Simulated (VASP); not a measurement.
# CaNi2 (Fd-3m) in VASP: a series of runs

The runs below take CaNi2 through single point, with r2SCAN.

Program: VASP 6.6.1. These are calculated values, not measurements. Logs are shortened: lines on timing, memory, paths and dates and some standing lists are left out, and cuts for length are marked.

## Step 1: The cell of the first run

The structure is cubic, space group Fd-3m (No. 227). Conventional cell: a = 7.115 Å, b = 7.115 Å, c = 7.115 Å, α = 90.00°, β = 90.00°, γ = 90.00°. Within 3.9 Å of Ca (site symmetry -43m) lie 12 Ni at 2.95 Å and 4 Ca at 3.08 Å. Ni (site symmetry -3m) has 6 Ni at 2.52 Å and 6 Ca at 2.95 Å within 3.3 Å.

## Step 2: Single point, r2SCAN

The input, POSCAR:

```
CaNi2
1.0
    0.0000000000      3.5575090520      3.5575090520
    3.5575090520      0.0000000000      3.5575090520
    3.5575090520      3.5575090520      0.0000000000
Ca Ni
2 4
Direct
    0.0000000000      0.0000000000      0.0000000000
    0.2500000000      0.2500000000      0.2500000000
    0.6250000000      0.6250000000      0.6250000000
    0.1250000000      0.6250000000      0.6250000000
    0.6250000000      0.1250000000      0.6250000000
    0.6250000000      0.6250000000      0.1250000000
```

The input, INCAR.step1:

```
ALGO     = Normal         # electronic algorithm
EDIFF    = 1E-4           # SCF threshold, eV
ENCUT    = 520            # plane-wave cutoff, eV
GGA      = PE             # functional
ISMEAR   = 0              # smearing method
LASPH    = T              # aspherical terms in the spheres
LCHARG   = F              # write CHGCAR
LREAL    = F              # projectors in reciprocal space
LWAVE    = T              # write WAVECAR
NBANDS   = 39             # bands
NELM     = 100            # most SCF steps
PREC     = Accurate       # precision mode
SIGMA    = 0.1            # smearing width, eV
```

The input, INCAR.step2:

```
ALGO     = Normal         # electronic algorithm
EDIFF    = 1E-6           # SCF threshold, eV
ENCUT    = 520            # plane-wave cutoff, eV
ISIF     = 2              # what is computed and relaxed
ISMEAR   = 0              # smearing method
ISTART   = 1            
LASPH    = T              # aspherical terms in the spheres
LCHARG   = F              # write CHGCAR
LMIXTAU  = T            
LREAL    = F              # projectors in reciprocal space
LWAVE    = F              # write WAVECAR
METAGGA  = R2SCAN         # meta-GGA
NBANDS   = 39             # bands
NELM     = 100            # most SCF steps
PREC     = Accurate       # precision mode
SIGMA    = 0.1            # smearing width, eV
```

The input, KPOINTS:

```
k-points
0
Gamma
  10 10 10
```

Potentials or basis: VASP PAW PBE potentials, release 64 (Ca_sv, Ni).

Launch:

```sh
$ cat potpaw_PBE.64/Ca_sv/POTCAR potpaw_PBE.64/Ni/POTCAR > POTCAR
$ cp INCAR.step1 INCAR
$ mpirun -np 1 vasp_std > vasp.out
$ cp INCAR.step2 INCAR
$ mpirun -np 1 vasp_std > vasp.out
```

OUTCAR:

```text
EDIFF = 1E-6
   ENCUT = 520
   ISIF = 2
   ISMEAR = 0
   ISTART = 1
   LASPH = T
   LREAL = F
   METAGGA = R2SCAN
   NELM = 100
   PREC = Accurate

 ion  position               nearest neighbor table
   1  0.000  0.000  0.000-   3 2.95   5 2.95   6 2.95   3 2.95   4 2.95   6 2.95   3 2.95   4 2.95
                             5 2.95   4 2.95   5 2.95   6 2.95   2 3.08   2 3.08   2 3.08   2 3.08
   2  0.250  0.250  0.250-   4 2.95   5 2.95   6 2.95   3 2.95   4 2.95   5 2.95   3 2.95   4 2.95
                             6 2.95   3 2.95   5 2.95   6 2.95   1 3.08   1 3.08   1 3.08   1 3.08
   3  0.625  0.625  0.625-   4 2.52   5 2.52   6 2.52   6 2.52   5 2.52   4 2.52   1 2.95   2 2.95
                             1 2.95   2 2.95   1 2.95   2 2.95
   4  0.125  0.625  0.625-   3 2.52   6 2.52   5 2.52   3 2.52   5 2.52   6 2.52   2 2.95   1 2.95
                             1 2.95   2 2.95   2 2.95   1 2.95
   5  0.625  0.125  0.625-   3 2.52   6 2.52   3 2.52   4 2.52   6 2.52   4 2.52   2 2.95   1 2.95
                             2 2.95   2 2.95   1 2.95   1 2.95
   6  0.625  0.625  0.125-   3 2.52   3 2.52   4 2.52   5 2.52   5 2.52   4 2.52   1 2.95   2 2.95
                             1 2.95   2 2.95   1 2.95   2 2.95

  LATTYP: Found a face centered cubic cell.
 ALAT       =     7.1150181040

  Lattice vectors:

 A1 = (   0.0000000000,   3.5575090520,   3.5575090520)
 A2 = (   3.5575090520,   0.0000000000,   3.5575090520)
 A3 = (   3.5575090520,   3.5575090520,   0.0000000000)

Analysis of symmetry for initial positions (statically):
=====================================================================
 Subroutine PRICEL returns:
 Original cell was already a primitive cell.

 Routine SETGRP: Setting up the symmetry group for a
 face centered cubic supercell.

 Subroutine GETGRP returns: Found 48 space group operations
 (whereof 24 operations were pure point group operations)
 out of a pool of 48 trial point group operations.

The static configuration has the point symmetry T_d .
 The point group associated with its full space group is O_h .

Analysis of symmetry for dynamics (positions and initial velocities):
=====================================================================
 Subroutine PRICEL returns:
 Original cell was already a primitive cell.

 Routine SETGRP: Setting up the symmetry group for a
 face centered cubic supercell.

 Subroutine GETGRP returns: Found 48 space group operations
 (whereof 24 operations were pure point group operations)
 out of a pool of 48 trial point group operations.

The dynamic configuration has the point symmetry T_d .
 The point group associated with its full space group is O_h .

 Subroutine INISYM returns: Found 48 space group operations
 (whereof 24 operations are pure point group operations),
 and found     1 'primitive' translations

----------------------------------------------------------------------------------------

                                     Primitive cell

  volume of cell :      90.0467

  direct lattice vectors                    reciprocal lattice vectors
     0.000000000  3.557509052  3.557509052    -0.140547780  0.140547780  0.140547780
     3.557509052  0.000000000  3.557509052     0.140547780 -0.140547780  0.140547780
     3.557509052  3.557509052  0.000000000     0.140547780  0.140547780 -0.140547780

  length of vectors
     5.031077550  5.031077550  5.031077550     0.243435896  0.243435896  0.243435896

  position of ions in fractional coordinates (direct lattice)
     0.000000000  0.000000000  0.000000000
     0.250000000  0.250000000  0.250000000
     0.625000000  0.625000000  0.625000000
     0.125000000  0.625000000  0.625000000
     0.625000000  0.125000000  0.625000000
     0.625000000  0.625000000  0.125000000

  ion indices of the primitive-cell ions
   primitive index   ion index
                 1           1
                 2           2
                 3           3
                 4           4
                 5           5
                 6           6

----------------------------------------------------------------------------------------

 KPOINTS: k-points

Automatic generation of k-mesh.
 Grid dimensions read from file:
 generate k-points for:   10   10   10

 Generating k-lattice:

  Cartesian coordinates                     Fractional coordinates (reciprocal lattice)
    -0.014054778  0.014054778  0.014054778     0.100000000  0.000000000  0.000000000
     0.014054778 -0.014054778  0.014054778     0.000000000  0.100000000  0.000000000
     0.014054778  0.014054778 -0.014054778     0.000000000  0.000000000  0.100000000

  Length of vectors
     0.024343590  0.024343590  0.024343590

  Shift w.r.t. Gamma in fractional coordinates (k-lattice)
     0.000000000  0.000000000  0.000000000

 Subroutine IBZKPT returns following result:
 ===========================================

 Found     47 irreducible k-points:

 Following reciprocal coordinates:
            Coordinates               Weight
  0.000000  0.000000  0.000000      1.000000
  0.100000  0.000000  0.000000      8.000000
  0.200000  0.000000  0.000000      8.000000
  0.300000  0.000000  0.000000      8.000000
  0.400000  0.000000  0.000000      8.000000
  0.500000  0.000000  0.000000      4.000000
[... 16 lines left out ...]
  0.300000  0.300000  0.000000      6.000000
  0.400000  0.300000  0.000000     24.000000
 [... further k-points ...]
   k-points           NKPTS =     47   k-points in BZ     NKDIM =     47   number of bands    NBANDS=     39
   number of dos      NEDOS =    301   number of ions     NIONS =      6
   total plane-waves  NPLWV =  64000
   dimension x,y,z NGX =    40 NGY =   40 NGZ =   40
   dimension x,y,z NGXF=    80 NGYF=   80 NGZF=   80
   ions per type =               2   4
   NGX,Y,Z   is equivalent  to a cutoff of  13.22, 13.22, 13.22 a.u.
   NGXF,Y,Z  is equivalent  to a cutoff of  26.44, 26.44, 26.44 a.u.
 SYSTEM =  unknown system
   PREC   = accura    normal or accurate (medium, high low for compatibility)
   ISTART =      1    job   : 0-new  1-cont  2-samecut
   ICHARG =      0    charge: 1-file 2-atom 10-const
   ISPIN  =      1    spin polarized calculation?
   LNONCOLLINEAR =      F non collinear calculations
   LSORBIT =      F    spin-orbit coupling
   LASPH  =      T    aspherical Exc in radial PAW
   ENCUT  =  520.0 eV  38.22 Ry    6.18 a.u.   9.35  9.35  9.35*2*pi/ulx,y,z
   NELM   =    100;   NELMIN=  2; NELMDL=  0     # of ELM steps
   EDIFF  = 0.1E-05   stopping-criterion for ELM
   LREAL  =      F    real-space projection
   EDIFFG = 0.1E-04   stopping-criterion for IOM
   NSW    =      0    number of steps for IOM
   IBRION =     -1    ionic relax: 0-MD 1-quasi-New 2-CG
   NFREE  =      0    steps in history (QN), initial steepest desc. (CG)
   ISIF   =      2    stress and relaxation
   ISYM   =      2    0-nonsym 1-usesym 2-fastsym
   POTIM  = 0.5000    time-step for ionic-motion
   TEBEG  =    0.0;   TEEND  =   0.0 temperature during run
   PSTRESS=    0.0 pullay stress
   NELECT =      60.0000    total number of electrons
   NUPDOWN=      -1.0000    fix difference up-down
   EMIN   =  10.00;   EMAX   =-10.00  energy-range for DOS
   EFERMI =   0.00;   METHOD = LEGACY
   ISMEAR =     0;   SIGMA  =   0.10  broadening in eV -4-tet -1-fermi 0-gaus
   EFERMI_NEDOS =   21; number of points for ismear=-14 and -15
   IALGO  =     38    algorithm
   IMIX   =      4    mixing-type and parameters
     AMIX     =   0.40;   BMIX     =  1.00
     AMIX_MAG =   1.60;   BMIX_MAG =  1.00
  volume/ion in A,a.u.               =      15.01       101.28
  Fermi-wavevector in a.u.,A,eV,Ry     =   1.429890  2.702100 27.818266  2.044585
  Thomas-Fermi vector in A             =   2.549794
   LORBIT       =      0    0 simple, 1 ext, 2 COOP (PROOUT), +10 PAW based schemes
   METAGGA = R2SCAN    functional components
   LHFCALC =     F    Hartree Fock is set to
   AEXX    =    0.0000 exact exchange contribution
   IVDW    =     0    specifies the selected vdW correction
   LEPSILON=     F    determine dielectric tensor
   LRPA    =     F    only Hartree local field effects (RPA)
 non-spin polarized calculation
 Gauss-broadening in eV      SIGMA  =   0.10
  energy-cutoff  :      520.00
  volume of cell :       90.05
 maximum number of plane-waves:      2452
 NGX is ok and might be reduce to    40
   NGX = 19   NGY = 19   NGZ = 19

 number of electron      60.0000018 magnetization

 Free energy of the ion-electron system (eV)
  ---------------------------------------------------
  ext. energy  EPLUGINS =         0.00000000
  ---------------------------------------------------
  free energy    TOTEN  =       -62.58578691 eV

  energy without entropy =      -62.55653727  energy(sigma->0) =      -62.57116209

 E-fermi :   6.6253     XC(G=0): -12.3121

 val. band max:        6.5888412465   @ k =  -0.3000   0.4000   0.1000
 cond. band min:       6.6267166557   @ k =   0.3000   0.1000   0.0000
 fundamental gap:      0.0378754092
 Fermi energy:         6.6253192468

 k-point     1 :       0.0000    0.0000    0.0000
  band No.  band energies     occupation
      1     -35.5051      2.00000
      2     -35.3345      2.00000
      3     -15.8389      2.00000
      4     -15.8389      2.00000
      5     -15.8388      2.00000
      6     -15.4973      2.00000
[... 31 lines left out ...]
     38       9.5841      0.00000
     39      13.1295      0.00000

 k-point     2 :       0.1000    0.0000    0.0000
  band No.  band energies     occupation
      1     -35.5019      2.00000
      2     -35.3376      2.00000
      3     -15.8437      2.00000
      4     -15.8437      2.00000
      5     -15.8401      2.00000
      6     -15.4985      2.00000
[... 913 lines left out ...]
     38      11.1646      0.00000
     39      12.0003      0.00000

 k-point    24 :       0.4000    0.3000    0.0000
  band No.  band energies     occupation
      1     -35.4573      2.00000
      2     -35.3820      2.00000
      3     -15.9218      2.00000
      4     -15.9162      2.00000
      5     -15.7525      2.00000
      6     -15.6017      2.00000
[... 31 lines left out ...]
     38      11.3660      0.00000
     39      11.6744      0.00000

 [... further k-points ...]

------------------------ aborting loop because EDIFF is reached ----------------------------------------

  FORCE on cell =-STRESS in cart. coord.  units (eV):
  Direction    XX          YY          ZZ          XY          YZ          ZX
  --------------------------------------------------------------------------------------
  -------------------------------------------------------------------------------------
  Total        0.2726202      0.2726202      0.2726202      0.0000000     -0.0000000      0.0000000
  in kB        4.8506572      4.8506572      4.8506572      0.0000000     -0.0000000      0.0000000
  external PRESSURE =       4.8506572 kB  Pullay stress =       0.0000000 kB

 VOLUME and BASIS-vectors are now :
 -----------------------------------------------------------------------------
  energy-cutoff  :      520.00
  volume of cell :       90.05
      direct lattice vectors                 reciprocal lattice vectors
     0.000000000  3.557509052  3.557509052    -0.140547780  0.140547780  0.140547780
     3.557509052  0.000000000  3.557509052     0.140547780 -0.140547780  0.140547780
     3.557509052  3.557509052  0.000000000     0.140547780  0.140547780 -0.140547780

 POSITION                                       TOTAL-FORCE (eV/Angst)
 -----------------------------------------------------------------------------------
      0.00000      0.00000      0.00000         0.000000      0.000000      0.000000
      1.77875      1.77875      1.77875        -0.000000     -0.000000     -0.000000
      4.44689      4.44689      4.44689         0.000000      0.000000      0.000000
      4.44689      2.66813      2.66813         0.000000      0.000000     -0.000000
      2.66813      4.44689      2.66813         0.000000      0.000000      0.000000
      2.66813      2.66813      4.44689         0.000000      0.000000     -0.000000
 -----------------------------------------------------------------------------------
    total drift:                                0.000000      0.000000      0.000000

  FREE ENERGIE OF THE ION-ELECTRON SYSTEM (eV)
  ---------------------------------------------------
  free  energy   TOTEN  =       -62.5857869110 eV

  energy  without entropy=      -62.5565372723  energy(sigma->0) =      -62.57116209
```

It took 15 min on 1 thread of Intel Xeon Platinum 8259CL at 2.50GHz (Skylake/Cascade Lake), shared host; peak memory 0.34 GiB.

Results:

- Free energy: -62.5858 eV
- Pressure: 0.5 GPa
- Band gap on the k mesh: zero (bands 30 and 31 overlap by 0.67 eV)

Levels at points of the mesh, in eV from the Fermi level:
| k point | band 27 | band 28 | band 29 | band 30 | band 31 | band 32 | band 33 | band 34 |
| --- | --- | --- | --- | --- | --- | --- | --- | --- |
| (0.00, 0.00, 0.00) | 0.14 | 0.14 | 0.14 | 0.53 | 0.53 | 0.60 | 0.60 | 0.60 |
| (0.50, 0.00, 0.00) | -0.85 | -0.69 | -0.69 | 0.14 | 1.16 | 1.76 | 1.76 | 1.85 |
| (0.50, 0.50, 0.00) | -0.77 | -0.77 | -0.75 | -0.75 | 0.76 | 0.76 | 1.65 | 1.65 |

Caveat: the PAW data sets were made with another functional, which shifts forces and pressure a little. Spin polarisation is off, so any magnetic state and its effect on volume and gap are missing.

## Step 3: Single point, r2SCAN (15.46 Å³/atom)

This run uses another cell than the first one, of 15.46 Å³/atom.

Edit POSCAR of step 2 so:

```diff
@@ -2,5 +2,5 @@
 1.0
-    0.0000000000      3.5575090520      3.5575090520
-    3.5575090520      0.0000000000      3.5575090520
-    3.5575090520      3.5575090520      0.0000000000
+    0.0000000000      3.5927342047      3.5927342047
+    3.5927342047      0.0000000000      3.5927342047
+    3.5927342047      3.5927342047      0.0000000000
 Ca Ni
```

The input, INCAR.step1:

```
  PREC = Accurate
  ENCUT = 520
  ISMEAR = 0
  SIGMA = 0.1
  LREAL = F
  LASPH = T
  NELM = 80
  NBANDS = 39
  GGA = PE
  ALGO = Normal
  EDIFF = 1E-4
  LWAVE = T
  LCHARG = F
```

The input, INCAR.step2:

```
  PREC = Accurate
  ENCUT = 520
  EDIFF = 1E-6
  ISMEAR = 0
  SIGMA = 0.1
  LREAL = F
  LASPH = T
  NELM = 80
  ALGO = Normal
  ISIF = 2
  LWAVE = F
  LCHARG = T
  METAGGA = R2SCAN
  LMIXTAU = T
  LELF = T
  LVHAR = T
  NBANDS = 39
  ISTART = 1
```

The input, KPOINTS:

```
regular mesh
0
Gamma
  10 10 10
```

Potentials or basis: VASP PAW PBE potentials, release 64 (Ca_sv, Ni).

Launch:

```sh
$ cat potpaw_PBE.64/Ca_sv/POTCAR potpaw_PBE.64/Ni/POTCAR > POTCAR
$ cp INCAR.step1 INCAR
$ mpirun -np 1 vasp_std > vasp.out
$ cp INCAR.step2 INCAR
$ mpirun -np 1 vasp_std > vasp.out
```

Wall time 10 min (1 thread of Intel Xeon Platinum 8259CL at 2.50GHz (Skylake/Cascade Lake), shared host); peak memory 0.35 GiB.

It converged, with:

| Property | Result |
| --- | --- |
| Free energy | -62.5699 eV |
| Pressure | -2.3 GPa |
| Band gap on the k mesh | zero (bands 30 and 31 overlap by 0.72 eV) |

Levels at points of the mesh, in eV from the Fermi level:
```
           k point  band 27  band 28  band 29  band 30  band 31  band 32  band 33  band 34
(0.00, 0.00, 0.00)     0.13     0.13     0.13     0.58     0.58     0.61     0.61     0.61
(0.50, 0.00, 0.00)    -0.81    -0.66    -0.66     0.13     1.14     1.73     1.73     1.83
(0.50, 0.50, 0.00)    -0.74    -0.74    -0.72    -0.72     0.74     0.74     1.58     1.58
```

Caveat: the PAW data sets were made with another functional, which shifts forces and pressure a little.

## Step 4: Single point, r2SCAN (15.91 Å³/atom)

This run uses another cell than the first one, of 15.91 Å³/atom.

Edit POSCAR of step 3 so:

```diff
@@ -2,5 +2,5 @@
 1.0
-    0.0000000000      3.5927342047      3.5927342047
-    3.5927342047      0.0000000000      3.5927342047
-    3.5927342047      3.5927342047      0.0000000000
+    0.0000000000      3.6272818453      3.6272818453
+    3.6272818453      0.0000000000      3.6272818453
+    3.6272818453      3.6272818453      0.0000000000
 Ca Ni
```

The input, INCAR.step1:

```
  PREC = Accurate
  ENCUT = 520
  ISMEAR = 0
  SIGMA = 0.1
  LREAL = False
  LASPH = True
  NELM = 100
  NBANDS = 39
  GGA = PE
  ALGO = Normal
  EDIFF = 1E-4
  LWAVE = True
  LCHARG = False
```

The input, INCAR.step2:

```
  PREC = Accurate
  ENCUT = 520
  EDIFF = 1E-6
  ISMEAR = 0
  SIGMA = 0.1
  LREAL = False
  LASPH = True
  NELM = 100
  ALGO = Normal
  ISIF = 2
  LWAVE = False
  LCHARG = False
  METAGGA = R2SCAN
  LMIXTAU = True
  NBANDS = 39
  ISTART = 1
```

KPOINTS is that of step 3.

Launch:

```sh
$ cat potpaw_PBE.64/Ca_sv/POTCAR potpaw_PBE.64/Ni/POTCAR > POTCAR
$ cp INCAR.step1 INCAR
$ mpirun -np 1 vasp_std > vasp.out
$ cp INCAR.step2 INCAR
$ mpirun -np 1 vasp_std > vasp.out
```

Wall time 11 min (1 thread of Intel Xeon Platinum 8259CL at 2.50GHz (Skylake/Cascade Lake), shared host); peak memory 0.35 GiB.

The run converged. Its results:

```yaml
Free_energy: -62.5097 eV
Pressure: -4.8 GPa
Band_gap_on_the_k_mesh: zero (bands 30 and 31 overlap by 0.76 eV)
```

Levels at points of the mesh, in eV from the Fermi level:
```
           k point  band 28  band 29  band 30  band 31  band 32  band 33
(0.00, 0.00, 0.00)     0.13     0.13     0.62     0.62     0.62     0.63
(0.50, 0.00, 0.00)    -0.63    -0.63     0.13     1.12     1.69     1.69
(0.50, 0.50, 0.00)    -0.71    -0.69    -0.69     0.72     0.72     1.51
```

Caveat: the cell stands under tension; the PAW data sets were made with another functional, which shifts forces and pressure a little. Spin polarisation is off, so any magnetic state and its effect on volume and gap are missing.

## Step 5: Overview

| cell | gap on the mesh (eV) | pressure (GPa) |
| --- | --- | --- |
| a = 5.031 Å, angles 60.0°, 6 atoms | none | 0.5 |
| a = 5.081 Å, angles 60.0°, 6 atoms | none | -2.3 |
| a = 5.130 Å, angles 60.0°, 6 atoms | none | -4.8 |

Alike in all rows: task single point; level r2SCAN; potentials or basis VASP PAW PBE potentials, release 64 (Ca_sv, Ni); no spin polarisation; k mesh 10 × 10 × 10; cutoff (eV) 520; smearing gaussian 0.1 eV.

Caveats: the PAW data sets were made with another functional, which shifts forces and pressure a little; the cell stands under tension (at least some runs).

Absolute energies hang on the potentials; compare differences alone.

The gap in the log of VASP goes by the Fermi energy; the results here count the filled bands.